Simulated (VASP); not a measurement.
Set up this calculation in VASP 6.6.1, as the native input.

```
Task                   : single point
Functional             : r2SCAN
Potentials or basis    : VASP PAW PBE potentials, release 64 (Y_sv, Rh_pv)
Cutoff                 : 520 eV
k mesh                 : 10 × 10 × 10
Occupations            : fermi-dirac, width 0.05 eV
Spin                   : no spin polarisation
Dipole correction      : no
Further INCAR settings : ALGO = Normal; EDIFF = 1e-07; NBANDS = 20
```

The system is YRh.

```xyz
2
Lattice="3.4156 0.0000 0.0000 0.0000 3.4156 0.0000 0.0000 0.0000 3.4156" Properties=species:S:1:pos:R:3 pbc="T T T"
Y     1.7078    1.7078    1.7078
Rh    0.0000    0.0000    0.0000
```

These files were run (other wordings do the same):

POSCAR

```
YRh
1.0
    3.4156138545      0.0000000000      0.0000000000
    0.0000000000      3.4156138545      0.0000000000
    0.0000000000      0.0000000000      3.4156138545
Y Rh
1 1
Direct
    0.5000000000      0.5000000000      0.5000000000
    0.0000000000      0.0000000000      0.0000000000
```

INCAR.step1

```
SYSTEM = YRh
PREC = Accurate
ENCUT = 520
ISMEAR = -1
SIGMA = 0.05
LREAL = .False.
LASPH = .True.
NELM = 100
NBANDS = 20
GGA = PE
ALGO = Normal
EDIFF = 1E-4
LWAVE = .True.
LCHARG = .False.
```

INCAR.step2

```
SYSTEM = YRh
PREC = Accurate
ENCUT = 520
EDIFF = 1E-7
ISMEAR = -1
SIGMA = 0.05
LREAL = .False.
LASPH = .True.
NELM = 100
ALGO = Normal
ISIF = 2
LWAVE = .False.
LCHARG = .False.
METAGGA = R2SCAN
LMIXTAU = .True.
NBANDS = 20
ISTART = 1
```

KPOINTS

```
regular mesh
0
Gamma
  10 10 10
  0 0 0
```

Potentials or basis: VASP PAW PBE potentials, release 64 (Y_sv, Rh_pv).

Run with:

```bash
$ cat potpaw_PBE.64/Y_sv/POTCAR potpaw_PBE.64/Rh_pv/POTCAR > POTCAR
$ cp INCAR.step1 INCAR
$ mpirun -np 1 vasp_std > vasp.out
$ cp INCAR.step2 INCAR
$ mpirun -np 1 vasp_std > vasp.out
```

It gave:

```json
{
 "Pressure": "0.2 GPa",
 "Band gap on the k mesh": "zero (bands 13 and 14 overlap by 0.93 eV)"
}
```

Caveat: the PAW data sets were made with another functional, which shifts forces and pressure a little.

Run time: 95 s on 1 thread of AMD EPYC 9R45 (Zen 5), on a shared host, peak memory 0.19 GiB.
